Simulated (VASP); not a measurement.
# Cs3Pt (Pm-3m) in VASP: single point with PBEsol+D4

Aim: the single point of Cs3Pt with PBEsol+D4.

Everything below comes from runs of VASP 6.6.1. Logs are shortened: lines on timing, memory, paths and dates and some standing lists are left out, and cuts for length are marked.

## 1. The cell of the first run

Symmetry: Pm-3m, No. 221, cubic system. The conventional cell has a = 5.778 Å, b = 5.778 Å, c = 5.778 Å, α = 90.00°, β = 90.00°, γ = 90.00°. Within 5.4 Å of Cs (site symmetry 4/mmm) lie 8 Cs at 4.09 Å and 4 Pt at 4.09 Å. Within 5.4 Å of Pt (site symmetry m-3m) lie 12 Cs at 4.09 Å.

## 2. Single point, PBEsol+D4

Input file INCAR:

```
  ALGO = Normal
  EDIFF = 1E-7
  ENCUT = 520
  GGA = PS
  ISIF = 2
  ISMEAR = -1
  IVDW = 13
  LASPH = True
  LCHARG = False
  LREAL = False
  LWAVE = False
  NBANDS = 26
  NELM = 100
  PREC = Accurate
  SIGMA = 0.1
```

Input file KPOINTS:

```
k-points
0
Gamma
  4 4 4
```

Input file POSCAR:

```
Cs3Pt
1.0
    5.7776530000      0.0000000000      0.0000000000
    0.0000000000      5.7776530000      0.0000000000
    0.0000000000      0.0000000000      5.7776530000
Cs Pt
3 1
Direct
    0.0000000000      0.0000000000      0.5000000000
    0.0000000000      0.5000000000      0.0000000000
    0.5000000000      0.0000000000      0.0000000000
    0.5000000000      0.5000000000      0.5000000000
```

Potentials or basis: VASP PAW PBE potentials, release 64 (Cs_sv, Pt).

Run with:

```bash
$ cat potpaw_PBE.64/Cs_sv/POTCAR potpaw_PBE.64/Pt/POTCAR > POTCAR
$ mpirun -np 1 vasp_std > vasp.out
```

OUTCAR:

```text
EDIFF = 1E-7
   ENCUT = 520
   GGA = PS
   ISIF = 2
   ISMEAR = -1
   IVDW = 13
   LASPH = True
   LREAL = False
   NELM = 100
   PREC = Accurate

 ion  position               nearest neighbor table
   1  0.000  0.000  0.500-
   2  0.000  0.500  0.000-
   3  0.500  0.000  0.000-
   4  0.500  0.500  0.500-

  LATTYP: Found a simple cubic cell.
 ALAT       =     5.7776530000

  Lattice vectors:

 A1 = (   5.7776530000,   0.0000000000,   0.0000000000)
 A2 = (   0.0000000000,   5.7776530000,   0.0000000000)
 A3 = (   0.0000000000,   0.0000000000,   5.7776530000)

Analysis of symmetry for initial positions (statically):
=====================================================================
 Subroutine PRICEL returns:
 Original cell was already a primitive cell.

 Routine SETGRP: Setting up the symmetry group for a
 simple cubic supercell.

 Subroutine GETGRP returns: Found 48 space group operations
 (whereof 48 operations were pure point group operations)
 out of a pool of 48 trial point group operations.

The static configuration has the point symmetry O_h .

Analysis of symmetry for dynamics (positions and initial velocities):
=====================================================================
 Subroutine PRICEL returns:
 Original cell was already a primitive cell.

 Routine SETGRP: Setting up the symmetry group for a
 simple cubic supercell.

 Subroutine GETGRP returns: Found 48 space group operations
 (whereof 48 operations were pure point group operations)
 out of a pool of 48 trial point group operations.

The dynamic configuration has the point symmetry O_h .

 Subroutine INISYM returns: Found 48 space group operations
 (whereof 48 operations are pure point group operations),
 and found     1 'primitive' translations

----------------------------------------------------------------------------------------

                                     Primitive cell

  volume of cell :     192.8654

  direct lattice vectors                    reciprocal lattice vectors
     5.777653000  0.000000000  0.000000000     0.173080661  0.000000000  0.000000000
     0.000000000  5.777653000  0.000000000     0.000000000  0.173080661  0.000000000
     0.000000000  0.000000000  5.777653000     0.000000000  0.000000000  0.173080661

  length of vectors
     5.777653000  5.777653000  5.777653000     0.173080661  0.173080661  0.173080661

  position of ions in fractional coordinates (direct lattice)
     0.000000000  0.000000000  0.500000000
     0.000000000  0.500000000  0.000000000
     0.500000000  0.000000000  0.000000000
     0.500000000  0.500000000  0.500000000

  ion indices of the primitive-cell ions
   primitive index   ion index
                 1           1
                 2           2
                 3           3
                 4           4

----------------------------------------------------------------------------------------

 KPOINTS: k-points

Automatic generation of k-mesh.
 Grid dimensions read from file:
 generate k-points for:    4    4    4

 Generating k-lattice:

  Cartesian coordinates                     Fractional coordinates (reciprocal lattice)
     0.043270165  0.000000000  0.000000000     0.250000000  0.000000000  0.000000000
     0.000000000  0.043270165  0.000000000     0.000000000  0.250000000  0.000000000
     0.000000000  0.000000000  0.043270165     0.000000000  0.000000000  0.250000000

  Length of vectors
     0.043270165  0.043270165  0.043270165

  Shift w.r.t. Gamma in fractional coordinates (k-lattice)
     0.000000000  0.000000000  0.000000000

 Subroutine IBZKPT returns following result:
 ===========================================

 Found     10 irreducible k-points:

 Following reciprocal coordinates:
            Coordinates               Weight
  0.000000  0.000000  0.000000      1.000000
  0.250000  0.000000  0.000000      6.000000
  0.500000  0.000000  0.000000      3.000000
  0.250000  0.250000  0.000000     12.000000
  0.500000  0.250000  0.000000     12.000000
  0.500000  0.500000  0.000000      3.000000
  0.250000  0.250000  0.250000      8.000000
  0.500000  0.250000  0.250000     12.000000
  0.500000  0.500000  0.250000      6.000000
  0.500000  0.500000  0.500000      1.000000
   k-points           NKPTS =     10   k-points in BZ     NKDIM =     10   number of bands    NBANDS=     26
   number of dos      NEDOS =    301   number of ions     NIONS =      4
   total plane-waves  NPLWV = 110592
   dimension x,y,z NGX =    48 NGY =   48 NGZ =   48
   dimension x,y,z NGXF=    96 NGYF=   96 NGZF=   96
   ions per type =               3   1
   NGX,Y,Z   is equivalent  to a cutoff of  13.81, 13.81, 13.81 a.u.
   NGXF,Y,Z  is equivalent  to a cutoff of  27.62, 27.62, 27.62 a.u.
 SYSTEM =  unknown system
   PREC   = accura    normal or accurate (medium, high low for compatibility)
   ISTART =      0    job   : 0-new  1-cont  2-samecut
   ICHARG =      2    charge: 1-file 2-atom 10-const
   ISPIN  =      1    spin polarized calculation?
   LNONCOLLINEAR =      F non collinear calculations
   LSORBIT =      F    spin-orbit coupling
   LASPH  =      T    aspherical Exc in radial PAW
   ENCUT  =  520.0 eV  38.22 Ry    6.18 a.u.  10.74 10.74 10.74*2*pi/ulx,y,z
   NELM   =    100;   NELMIN=  2; NELMDL= -5     # of ELM steps
   EDIFF  = 0.1E-06   stopping-criterion for ELM
   LREAL  =      F    real-space projection
   EDIFFG = 0.1E-05   stopping-criterion for IOM
   NSW    =      0    number of steps for IOM
   IBRION =     -1    ionic relax: 0-MD 1-quasi-New 2-CG
   NFREE  =      0    steps in history (QN), initial steepest desc. (CG)
   ISIF   =      2    stress and relaxation
   ISYM   =      2    0-nonsym 1-usesym 2-fastsym
   POTIM  = 0.5000    time-step for ionic-motion
   TEBEG  =    0.0;   TEEND  =   0.0 temperature during run
   PSTRESS=    0.0 pullay stress
   NELECT =      37.0000    total number of electrons
   NUPDOWN=      -1.0000    fix difference up-down
   EMIN   =  10.00;   EMAX   =-10.00  energy-range for DOS
   EFERMI =   0.00;   METHOD = LEGACY
   ISMEAR =    -1;   SIGMA  =   0.10  broadening in eV -4-tet -1-fermi 0-gaus
   EFERMI_NEDOS =   21; number of points for ismear=-14 and -15
   IALGO  =     38    algorithm
   IMIX   =      4    mixing-type and parameters
     AMIX     =   0.40;   BMIX     =  1.00
     AMIX_MAG =   1.60;   BMIX_MAG =  1.00
  volume/ion in A,a.u.               =      48.22       325.38
  Fermi-wavevector in a.u.,A,eV,Ry     =   0.944185  1.784252 12.129405  0.891486
  Thomas-Fermi vector in A             =   2.071966
   LORBIT       =      0    0 simple, 1 ext, 2 COOP (PROOUT), +10 PAW based schemes
   GGA     = PS    functional components
   LHFCALC =     F    Hartree Fock is set to
   AEXX    =    0.0000 exact exchange contribution
   IVDW    =    13    specifies the selected vdW correction
   LEPSILON=     F    determine dielectric tensor
   LRPA    =     F    only Hartree local field effects (RPA)
 non-spin polarized calculation
  energy-cutoff  :      520.00
  volume of cell :      192.87
 maximum number of plane-waves:      5232
 NGX is ok and might be reduce to    48
   NGX = 21   NGY = 21   NGZ = 21

 number of electron      37.0000008 magnetization

 Free energy of the ion-electron system (eV)
  ---------------------------------------------------
  ext. energy  EPLUGINS =         0.00000000
  ---------------------------------------------------
  free energy    TOTEN  =        -8.70611123 eV

  energy without entropy =       -8.64599944  energy(sigma->0) =       -8.67605533

 E-fermi :   2.6467     XC(G=0):  -8.0673

 val. band max:        2.5307128115   @ k =   0.2500   0.2500   0.2500
 cond. band min:       2.6966653406   @ k =   0.5000   0.2500   0.0000
 fundamental gap:      0.1659525291
 Fermi energy:         2.6466580354

 k-point     1 :       0.0000    0.0000    0.0000
  band No.  band energies     occupation
      1     -20.9348      2.00000
      2     -20.7044      2.00000
      3     -20.7044      2.00000
      4      -8.2235      2.00000
      5      -8.2235      2.00000
      6      -8.2235      2.00000
[... 18 lines left out ...]
     25       5.8681      0.00000
     26       5.8681      0.00000

 k-point     2 :       0.2500    0.0000    0.0000
  band No.  band energies     occupation
      1     -20.9059      2.00000
      2     -20.7342      2.00000
      3     -20.7040      2.00000
      4      -8.1473      2.00000
      5      -8.1473      2.00000
      6      -8.1066      2.00000
[... 18 lines left out ...]
     25       5.5980      0.00000
     26       5.6153      0.00000

 k-point     3 :       0.5000    0.0000    0.0000
  band No.  band energies     occupation
      1     -20.8590      2.00000
      2     -20.7821      2.00000
      3     -20.7035      2.00000
      4      -8.0443      2.00000
      5      -8.0443      2.00000
      6      -7.8098      2.00000
[... 18 lines left out ...]
     25       5.9480      0.00000
     26       5.9810      0.00000

 k-point     4 :       0.2500    0.2500    0.0000
  band No.  band energies     occupation
      1     -20.8801      2.00000
      2     -20.7429      2.00000
      3     -20.7208      2.00000
      4      -8.2360      2.00000
      5      -8.0654      2.00000
      6      -7.8835      2.00000
[... 18 lines left out ...]
     25       5.0118      0.00000
     26       5.7332      0.00000
[... 90 lines left out ...]
      1     -20.8196      2.00000
      2     -20.7807      2.00000
      3     -20.7418      2.00000
      4      -8.4353      2.00000
      5      -7.9677      2.00000
      6      -7.8991      2.00000
[... 18 lines left out ...]
     25       5.0174      0.00000
     26       5.5263      0.00000

 k-point     9 :       0.5000    0.5000    0.2500
  band No.  band energies     occupation
      1     -20.7804      2.00000
      2     -20.7800      2.00000
      3     -20.7800      2.00000
      4      -8.5593      2.00000
      5      -8.0714      2.00000
      6      -7.9238      2.00000
[... 18 lines left out ...]
     25       5.3105      0.00000
     26       5.8488      0.00000

 k-point    10 :       0.5000    0.5000    0.5000
  band No.  band energies     occupation
      1     -20.7794      2.00000
      2     -20.7794      2.00000
      3     -20.7794      2.00000
      4      -8.7229      2.00000
      5      -8.0604      2.00000
      6      -8.0604      2.00000
[... 18 lines left out ...]
     25       5.8665      0.00000
     26       5.9095      0.00000

------------------------ aborting loop because EDIFF is reached ----------------------------------------

  DFT-D4 for vdW energy calculation

  Edisp (eV):   -0.32915

  FORCE on cell =-STRESS in cart. coord.  units (eV):
  Direction    XX          YY          ZZ          XY          YZ          ZX
  --------------------------------------------------------------------------------------
  -------------------------------------------------------------------------------------
  Total      -2.11616    -2.11616    -2.11616    -0.00000    -0.00000     0.00000
  in kB     -17.57940   -17.57940   -17.57940    -0.00000    -0.00000     0.00000
  external pressure =      -17.58 kB  Pullay stress =        0.00 kB

 VOLUME and BASIS-vectors are now :
 -----------------------------------------------------------------------------
  energy-cutoff  :      520.00
  volume of cell :      192.87
      direct lattice vectors                 reciprocal lattice vectors
     5.777653000  0.000000000  0.000000000     0.173080661  0.000000000  0.000000000
     0.000000000  5.777653000  0.000000000     0.000000000  0.173080661  0.000000000
     0.000000000  0.000000000  5.777653000     0.000000000  0.000000000  0.173080661

 POSITION                                       TOTAL-FORCE (eV/Angst)
 -----------------------------------------------------------------------------------
      0.00000      0.00000      2.88883         0.000000      0.000000      0.000000
      0.00000      2.88883      0.00000         0.000000      0.000000      0.000000
      2.88883      0.00000      0.00000         0.000000      0.000000      0.000000
      2.88883      2.88883      2.88883         0.000000      0.000000      0.000000
 -----------------------------------------------------------------------------------
    total drift:                                0.000000     -0.000000      0.000000

  FREE ENERGIE OF THE ION-ELECTRON SYSTEM (eV)
  ---------------------------------------------------
  free  energy   TOTEN  =        -9.0352597050 eV

  energy  without entropy=       -8.9751479132  energy(sigma->0) =       -9.00520381
```

It took 50 s on 1 thread of Intel Xeon Platinum 8488C (Sapphire Rapids), shared host; peak memory 0.32 GiB.

What came out:

```
Free energy                : -9.0353 eV
Pressure                   : -1.8 GPa
Dispersion energy per atom : -0.082 eV
```

Levels at points of the mesh, in eV from the Fermi level:
```csv
k point,band 15,band 16,band 17,band 18,band 19,band 20,band 21,band 22
"(0.00, 0.00, 0.00)",-1.43,-1.30,-1.30,-1.30,-1.03,1.56,1.56,1.56
"(0.50, 0.00, 0.00)",-1.22,-1.09,-1.09,-1.08,-0.41,0.32,1.56,1.56
"(0.50, 0.50, 0.00)",-1.15,-1.10,-1.10,-1.03,0.64,0.64,1.09,1.38
"(0.50, 0.50, 0.50)",-1.35,-1.35,-1.08,-1.08,0.97,0.97,0.97,2.27
```

Caveat: the PAW data sets were made with another functional, which shifts forces and pressure a little; spin-orbit coupling is left out, which moves the levels of the heavy elements; pairwise dispersion overbinds metals, which lowers pressure and volume.
